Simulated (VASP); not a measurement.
# VSe2 in VASP: notebook

The runs below take VSe2 through relaxation of cell and atoms, with PBE, rev-vdW-DF2.

All numbers are computed with VASP 6.6.1; they aren't measurements. Logs are shortened: lines on timing, memory, paths and dates and some standing lists are left out, and cuts for length are marked.

## Step 1: The structure

The cell holds a slab with vacuum, 6 atoms: a = 3.355 Å, b = 3.355 Å, c = 27.201 Å, α = 90.00°, β = 90.00°, γ = 120.00°.

## Step 2: Relaxation of cell and atoms, PBE, collinear spin, ferromagnetic start

File INCAR:

```
ALGO = Normal
AMIX = 0.2
AMIX_MAG = 0.8
BMIX = 1E-4
BMIX_MAG = 1E-4
EDIFF = 1E-6
EDIFFG = -0.01
ENCUT = 600
GGA = PE
IBRION = 2
ISIF = 3
ISMEAR = 0
ISPIN = 2
KPAR = 2
LASPH = T
LATTICE_CONSTRAINTS = .TRUE. .TRUE. .FALSE.
LCHARG = F
LMAXMIX = 4
LORBIT = 11
LREAL = F
LWAVE = F
MAGMOM = 0 0 0 0 2 2
NELM = 150
NSW = 90
PREC = Accurate
SIGMA = 0.03
```

File KPOINTS:

```
k-points
0
Gamma
  12 12 1
```

File POSCAR:

```
VSe2
1.0
    3.3550000000      0.0000000000      0.0000000000
   -1.6775000000      2.9055152300      0.0000000000
    0.0000000000      0.0000000000     27.2010000000
Se V
4 2
Direct
    0.6666666700      0.3333333300      0.3308701900
    0.3333333300      0.6666666700      0.4436234000
    0.6666666700      0.3333333300      0.5563766000
    0.3333333300      0.6666666700      0.6691298100
    0.0000000000      0.0000000000      0.3872467900
    0.0000000000      0.0000000000      0.6127532100
```

Potentials or basis: VASP PAW PBE potentials, release 64 (Se, V_sv).

The run is started by

```console
$ cat potpaw_PBE.64/Se/POTCAR potpaw_PBE.64/V_sv/POTCAR > POTCAR
$ mpirun -np 2 vasp_std > vasp.out
```

OUTCAR:

```text
AMIX = 0.2
   AMIX_MAG = 0.8
   EDIFF = 1E-6
   EDIFFG = -0.01
   ENCUT = 600
   GGA = PE
   IBRION = 2
   ISIF = 3
   ISMEAR = 0
   ISPIN = 2
   LASPH = T
   LORBIT = 11
   LREAL = F
   NELM = 150
   NSW = 90
   PREC = Accurate

 ion  position               nearest neighbor table
   1  0.667  0.333  0.331-   5 2.47   5 2.47   5 2.47
   2  0.333  0.667  0.444-   5 2.47   5 2.47   5 2.47
   3  0.667  0.333  0.556-   6 2.47   6 2.47   6 2.47
   4  0.333  0.667  0.669-   6 2.47   6 2.47   6 2.47
   5  0.000  0.000  0.387-   1 2.47   1 2.47   1 2.47   2 2.47   2 2.47   2 2.47
   6  0.000  0.000  0.613-   4 2.47   4 2.47   4 2.47   3 2.47   3 2.47   3 2.47

  LATTYP: Found a hexagonal cell.
 ALAT       =     3.3550000000
 C/A-ratio  =     8.1076005961

  Lattice vectors:

 A1 = (   3.3550000000,   0.0000000000,   0.0000000000)
 A2 = (  -1.6775000000,   2.9055152300,   0.0000000000)
 A3 = (   0.0000000000,   0.0000000000,  27.2010000000)

Analysis of symmetry for initial positions (statically):
=====================================================================
 Subroutine PRICEL returns:
 Original cell was already a primitive cell.

 Routine SETGRP: Setting up the symmetry group for a
 hexagonal supercell.

 Subroutine GETGRP returns: Found 12 space group operations
 (whereof 12 operations were pure point group operations)
 out of a pool of 24 trial point group operations.

The static configuration has the point symmetry D_3d.

Analysis of symmetry for dynamics (positions and initial velocities):
=====================================================================
 Subroutine PRICEL returns:
 Original cell was already a primitive cell.

 Routine SETGRP: Setting up the symmetry group for a
 hexagonal supercell.

 Subroutine GETGRP returns: Found 12 space group operations
 (whereof 12 operations were pure point group operations)
 out of a pool of 24 trial point group operations.

The dynamic configuration has the point symmetry D_3d.

Analysis of structural, dynamic, and magnetic symmetry:
=====================================================================
 Subroutine PRICEL returns:
 Original cell was already a primitive cell.

 Routine SETGRP: Setting up the symmetry group for a
 hexagonal supercell.

 Subroutine GETGRP returns: Found 12 space group operations
 (whereof 12 operations were pure point group operations)
[... 138 lines left out ...]
  energy-cutoff  :      600.00
  volume of cell :      265.16
 maximum number of plane-waves:      8905
 NGX is ok and might be reduce to    28
   NGX = 13   NGY = 13   NGZ =109

--------------------------------------- Ionic step        1  -------------------------------------------

 number of electron      49.9999999 magnetization       1.2410897

 Free energy of the ion-electron system (eV)
  ---------------------------------------------------
  ext. energy  EPLUGINS =         0.00000000
  ---------------------------------------------------
  free energy    TOTEN  =       -36.12146814 eV

  energy without entropy =      -36.12000379  energy(sigma->0) =      -36.12073597

------------------------ aborting loop because EDIFF is reached ----------------------------------------

  FORCE on cell =-STRESS in cart. coord.  units (eV):
  Direction    XX          YY          ZZ          XY          YZ          ZX
  --------------------------------------------------------------------------------------
  -------------------------------------------------------------------------------------
  Total        1.1960971      1.1960971      3.3044756      0.0000000      0.0000000     -0.0000000
  in kB        7.2273065      7.2273065     19.9669890      0.0000000      0.0000000     -0.0000000
  external PRESSURE =      11.4738673 kB  Pullay stress =       0.0000000 kB
[... 101 lines left out ...]
  FREE ENERGIE OF THE ION-ELECTRON SYSTEM (eV)
  ---------------------------------------------------
  free  energy   TOTEN  =       -36.1481461093 eV

  energy  without entropy=      -36.1469610286  energy(sigma->0) =      -36.14755357

[... ionic steps 4 to 32 ...]

--------------------------------------- Ionic step       33  -------------------------------------------

 number of electron      49.9999998 magnetization       1.4442114

------------------------ aborting loop because EDIFF is reached ----------------------------------------
[... 75 lines left out ...]
--------------------------------------- Ionic step       35  -------------------------------------------

 number of electron      49.9999999 magnetization       1.4441852

 Free energy of the ion-electron system (eV)
  ---------------------------------------------------
  ext. energy  EPLUGINS =         0.00000000
  ---------------------------------------------------
  free energy    TOTEN  =       -36.18670570 eV

  energy without entropy =      -36.18580278  energy(sigma->0) =      -36.18625424

 E-fermi :  -0.2733     XC(G=0):  -5.1904

 val. band max:       -0.2811970043   @ k =   0.4167   0.0833   0.0000
 cond. band min:      -0.2421437001   @ k =   0.2500   0.0000   0.0000
 fundamental gap:      0.0390533042
 Fermi energy:        -0.2733318586

 spin component 1

 k-point     1 :       0.0000    0.0000    0.0000
  band No.  band energies     occupation
      1     -65.3980      1.00000
      2     -65.3980      1.00000
      3     -39.2375      1.00000
      4     -39.2375      1.00000
      5     -39.2375      1.00000
      6     -39.2375      1.00000
[... 654 lines left out ...]
     31       1.8637      0.00000
     32       1.8637      0.00000
 Fermi energy:        -0.2733318586

 spin component 2

 k-point     1 :       0.0000    0.0000    0.0000
  band No.  band energies     occupation
      1     -64.6370      1.00000
      2     -64.6370      1.00000
      3     -38.5056      1.00000
      4     -38.5056      1.00000
      5     -38.5056      1.00000
      6     -38.5056      1.00000
[... 687 lines left out ...]
  FREE ENERGIE OF THE ION-ELECTRON SYSTEM (eV)
  ---------------------------------------------------
  free  energy   TOTEN  =       -36.1867057012 eV

  energy  without entropy=      -36.1858027790  energy(sigma->0) =      -36.18625424

 reached required accuracy - stopping structural energy minimisation

 total charge

# of ion       s       p       d       tot
------------------------------------------
    1        1.480   2.317   0.047   3.844
    2        1.480   2.318   0.047   3.846
    3        1.480   2.318   0.047   3.846
    4        1.480   2.317   0.047   3.844
    5        2.238   6.210   3.013  11.461
    6        2.238   6.210   3.013  11.461
--------------------------------------------------
tot         10.396  21.690   6.214  38.301

 magnetization (x)

# of ion       s       p       d       tot
------------------------------------------
    1       -0.002  -0.053   0.004  -0.050
    2       -0.001  -0.050   0.004  -0.048
    3       -0.001  -0.050   0.004  -0.048
    4       -0.002  -0.053   0.004  -0.050
    5        0.010   0.007   0.742   0.759
    6        0.010   0.007   0.742   0.759
--------------------------------------------------
tot          0.014  -0.193   1.501   1.322
```

OSZICAR:

```text
N       E                     dE             d eps       ncg     rms          rms(c)
DAV:   1     0.491682464362E+03    0.49168E+03   -0.27312E+04  3088   0.147E+03
DAV:   2     0.323479163005E+01   -0.48845E+03   -0.47441E+03  2968   0.359E+02
[... 375 lines left out ...]
DAV:   2    -0.361867528217E+02   -0.15109E-03   -0.21082E-03  2712   0.339E-01    0.420E-02
DAV:   3    -0.361867223928E+02    0.30429E-04   -0.24627E-04  2896   0.110E-01    0.373E-02
DAV:   4    -0.361867128098E+02    0.95831E-05   -0.29786E-05  3064   0.406E-02    0.240E-02
DAV:   5    -0.361867069524E+02    0.58574E-05   -0.43902E-05  2872   0.544E-02    0.150E-02
DAV:   6    -0.361867056957E+02    0.12567E-05   -0.50178E-06  2736   0.162E-02    0.834E-03
DAV:   7    -0.361867057012E+02   -0.54879E-08   -0.68167E-06  2688   0.172E-02
  35 F= -.36186706E+02 E0= -.36186254E+02  d E =-.453709E-04  mag=     1.4442
```

CONTCAR:

```text
VSe2
   1.00000000000000
     3.3541323010797219   -0.0000000000000000    0.0000000000000000
    -1.6770661505398607    2.9047637806909168    0.0000000000000000
     0.0000000000000000    0.0000000000000000   27.2010000000000005
  Se              V
     4     2
Direct
     0.6666666699999979    0.3333333300000021    0.3157493332214879
     0.3333333300000021    0.6666666699999979    0.4314681383438566
     0.6666666699999979    0.3333333300000021    0.5685318616561434
     0.3333333300000021    0.6666666699999979    0.6842506667785120
     0.0000000000000000    0.0000000000000000    0.3736849778242610
     0.0000000000000000    1.0000000000000000    0.6263150221757392

  0.00000000E+00  0.00000000E+00  0.00000000E+00
  0.00000000E+00  0.00000000E+00  0.00000000E+00
  0.00000000E+00  0.00000000E+00  0.00000000E+00
  0.00000000E+00  0.00000000E+00  0.00000000E+00
  0.00000000E+00  0.00000000E+00  0.00000000E+00
  0.00000000E+00  0.00000000E+00  0.00000000E+00
```

Run time: 83 min. Hardware: 2 MPI ranks of Intel Xeon Platinum 8375C at 2.90GHz (Ice Lake), shared host; peak memory 0.76 GiB.

Results:

```yaml
Free_energy: -36.1867 eV
Relaxed_volume: 44.17 Å³/atom
Relaxed_cell: a = 3.354 Å, b = 3.354 Å, c = 27.201 Å, α = 90.00°, β = 90.00°, γ = 120.00°
Space_group_after_relaxing_to_0.05_Å: P-3m1 (No. 164)
Energy_gained_by_relaxing: 10.9 meV/atom
Ionic_steps: 35
Largest_force_after_relaxing: 0.007 eV/Å
Band_gap_on_the_k_mesh: none (metal or under the smearing width)
Net_moment: 1.44 μB per cell
Site_moments: Se -0.05; V +0.76 μB
Valence_electrons_inside_the_program's_atomic_spheres: Se 3.84, 3.85; V 11.46
```

Forces in eV/Å, atoms in the order of the input:
```
Se   0.000  0.000  0.001
Se   0.000  0.000 -0.002
Se   0.000  0.000  0.002
Se   0.000  0.000 -0.001
V    0.000  0.000 -0.007
V    0.000  0.000  0.007
```

The path:
| step | energy change (eV) | largest force (eV/Å) | pressure (GPa) | volume (Å³) |
| --- | --- | --- | --- | --- |
| 1 | 0.0000 | 0.5477 | 1.15 | 265.16 |
| 2 | -0.0257 | 0.0715 | -0.13 | 270.28 |
| 3 | -0.0267 | 0.1149 | 0.08 | 269.42 |
| 4 | -0.0299 | 0.0905 | 0.12 | 268.16 |
| 5 | -0.0323 | 0.0595 | 0.13 | 266.59 |
| 6 | -0.0312 | 0.0959 | 0.22 | 263.48 |
| 7 | -0.0328 | 0.0449 | 0.14 | 265.50 |
| 8 | -0.0329 | 0.0489 | 0.15 | 265.33 |
| 9 | -0.0335 | 0.0525 | 0.11 | 265.42 |
| 10 | -0.0352 | 0.0662 | 0.05 | 265.69 |
| 11 | -0.0373 | 0.1155 | -0.11 | 266.22 |
| 12 | -0.0362 | 0.2555 | -0.44 | 267.30 |
| 13 | -0.0377 | 0.1565 | -0.24 | 266.61 |
| 14 | -0.0378 | 0.1565 | -0.24 | 266.59 |
| 15 | -0.0382 | 0.1551 | -0.22 | 266.55 |
| 16 | -0.0390 | 0.1516 | -0.21 | 266.47 |
| 17 | -0.0405 | 0.1465 | -0.21 | 266.32 |
| 18 | -0.0434 | 0.1360 | -0.19 | 266.00 |
| 19 | -0.0482 | 0.1142 | -0.12 | 265.36 |
| 20 | -0.0550 | 0.0697 | 0.01 | 264.10 |
| 21 | -0.0583 | 0.0657 | 0.27 | 261.57 |
| 22 | -0.0586 | 0.0616 | 0.20 | 262.20 |
| 23 | -0.0622 | 0.0806 | 0.00 | 263.65 |
| 24 | -0.0632 | 0.0968 | -0.16 | 264.78 |
| 25 | -0.0649 | 0.0271 | -0.04 | 264.89 |
| 26 | -0.0651 | 0.0271 | 0.01 | 264.93 |
| 27 | -0.0651 | 0.0299 | 0.01 | 264.95 |
| 28 | -0.0651 | 0.0306 | 0.01 | 264.94 |
| 29 | -0.0652 | 0.0203 | 0.01 | 264.98 |
| 30 | -0.0652 | 0.0171 | 0.02 | 264.97 |
| 31 | -0.0652 | 0.0189 | 0.03 | 264.98 |
| 32 | -0.0652 | 0.0196 | 0.03 | 264.98 |
| 33 | -0.0652 | 0.0120 | -0.02 | 265.10 |
| 34 | -0.0652 | 0.0119 | 0.00 | 265.10 |
| 35 | -0.0652 | 0.0066 | 0.00 | 265.02 |

Final structure:
```
Se V
1.0
     3.35413    0.00000    0.00000
    -1.67707    2.90476    0.00000
     0.00000    0.00000   27.20100
Se V
4 2
Direct
  0.66667 0.33333 0.31575
  0.33333 0.66667 0.43147
  0.66667 0.33333 0.56853
  0.33333 0.66667 0.68425
  0.00000 0.00000 0.37368
  0.00000 0.00000 0.62631
```

Caveat: without dispersion, layers of such crystals drift apart on relaxing, which shifts levels and gaps; volumes and pressures include the vacuum.

## Step 3: Relaxation of cell and atoms, PBE, collinear spin, ferromagnetic start

INCAR: that of step 2 with these lines changed.

```diff
@@ -5,4 +5,4 @@
 BMIX_MAG = 1E-4
-EDIFF = 1E-6
-EDIFFG = -0.01
+EDIFF = 1E-7
+EDIFFG = -0.005
 ENCUT = 600
```

KPOINTS is that of step 2.

File POSCAR:

```
VSe2                                    
1.0
    3.3541323011     -0.0000000000      0.0000000000
   -1.6770661505      2.9047637807      0.0000000000
    0.0000000000      0.0000000000     27.2010000000
  Se              V             
     4     2
Direct
     0.6666666699999979    0.3333333300000021    0.3157493332214879
     0.3333333300000021    0.6666666699999979    0.4314681383438566
     0.6666666699999979    0.3333333300000021    0.5685318616561434
     0.3333333300000021    0.6666666699999979    0.6842506667785120
     0.0000000000000000    0.0000000000000000    0.3736849778242610
     0.0000000000000000    1.0000000000000000    0.6263150221757392
```

Potentials or basis: VASP PAW PBE potentials, release 64 (Se, V_sv).

The run is started by

```console
$ cat potpaw_PBE.64/Se/POTCAR potpaw_PBE.64/V_sv/POTCAR > POTCAR
$ mpirun -np 2 vasp_std > vasp.out
```

Run time: 14 min. Hardware: 2 MPI ranks of Intel Xeon Platinum 8375C at 2.90GHz (Ice Lake), shared host; peak memory 0.75 GiB.

The run converged. Its results:

| Property | Result |
| --- | --- |
| Free energy | -36.1867 eV |
| Relaxed volume | 44.15 Å³/atom |
| Relaxed cell | a = 3.353 Å, b = 3.353 Å, c = 27.201 Å, α = 90.00°, β = 90.00°, γ = 120.00° |
| Space group after relaxing (to 0.05 Å) | P-3m1 (No. 164) |
| Energy gained by relaxing | 0.0 meV/atom |
| Ionic steps | 5 |
| Band gap on the k mesh | none (metal or under the smearing width) |
| Net moment | 1.44 μB per cell |
| Site moments | Se -0.05; V +0.76 μB |
| Valence electrons inside the program's atomic spheres | Se 3.84, 3.85; V 11.46 |

Forces in eV/Å, atoms in the order of the input:
```
Se   0.000  0.000 -0.002
Se   0.000  0.000 -0.002
Se   0.000  0.000  0.002
Se   0.000  0.000  0.002
V    0.000  0.000 -0.002
V    0.000  0.000  0.002
```

Final structure:
```xyz
6
Lattice="3.3535 0.0000 0.0000 -1.6767 2.9042 0.0000 0.0000 0.0000 27.2010" Properties=species:S:1:pos:R:3 pbc="T T T"
Se    1.6767    0.9681    8.5885
Se    0.0000    1.9361   11.7364
Se    1.6767    0.9681   15.4646
Se    0.0000    1.9361   18.6125
V     0.0000    0.0000   10.1642
V     0.0000    0.0000   17.0368
```

Levels at points of the mesh, in eV from the Fermi level:
Spin up:
```csv
k point,band 23,band 24,band 25,band 26,band 27,band 28,band 29,band 30
"(0.00, 0.00, 0.00)",-0.49,-0.49,-0.40,-0.16,0.82,0.82,0.84,0.84
"(0.50, 0.00, 0.00)",-1.07,-1.02,-1.00,-0.98,0.36,0.36,0.81,0.81
```
Spin down:
| k point | band 21 | band 22 | band 23 | band 24 | band 25 | band 26 | band 27 | band 28 |
| --- | --- | --- | --- | --- | --- | --- | --- | --- |
| (0.00, 0.00, 0.00) | 0.28 | 0.28 | 0.28 | 0.28 | 0.33 | 0.58 | 0.75 | 0.75 |
| (0.50, 0.00, 0.00) | -2.43 | -2.17 | -1.06 | -1.01 | -0.43 | -0.36 | 1.15 | 1.15 |

Caveat: without dispersion, layers of such crystals drift apart on relaxing, which shifts levels and gaps; volumes and pressures include the vacuum. With open d or f shells a metallic result of PBE can be an artefact of self-interaction; +U or a hybrid may open a gap.

(Continued in part 2 of 2.)
